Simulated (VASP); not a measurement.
Here is a VASP 6.6.1 calculation.

The input INCAR:

```
SYSTEM = SbAs
ALGO = Normal ; DIPOL = 0.5 0.5 0.500
EDIFF = 1E-7 ; ENCUT = 520
GGA = PE ; IDIPOL = 3
ISIF = 2 ; ISMEAR = -1
LASPH = .True. ; LCHARG = .False.
LDIPOL = .True. ; LREAL = .False.
LWAVE = .False. ; NBANDS = 30
NELM = 100 ; PREC = Accurate
SIGMA = 0.05
```

File KPOINTS:

```
k-points
0
Gamma
  7 6 1
  0 0 0
```

POSCAR

```
SbAs
1.0
    4.0254977210      0.0000000000      0.0000000000
    0.0000000000      4.2954012614      0.0000000000
    0.0000000000      0.0000000000     23.7953909647
Sb As
4 4
Direct
    0.0000000000      0.0608613182      0.3151870886
    0.5000000000      0.6217226364      0.4383956962
    0.0000000000      0.1825839546      0.5616043038
    0.5000000000      0.7434452728      0.6848129114
    0.5000000000      0.5608613182      0.3151870886
    0.0000000000      0.1217226364      0.4383956962
    0.5000000000      0.6825839546      0.5616043038
    0.0000000000      0.2434452728      0.6848129114
```

Potentials or basis: VASP PAW PBE potentials, release 64 (Sb, As).

The run is started by

```sh
$ cat potpaw_PBE.64/Sb/POTCAR potpaw_PBE.64/As/POTCAR > POTCAR
$ mpirun -np 1 vasp_std > vasp.out
```

(1) Estimate the band gap on the k mesh.

(2) Predict the largest force.

Answers

(1) none (metal or under the smearing width).

(2) 0.503 eV/Å.

The PBE single point behind this (8 atoms in its input) took 7.5 min on one MPI rank of Intel Xeon Platinum 8259CL (Skylake/Cascade Lake). The host was shared with other jobs, which can slow a run.
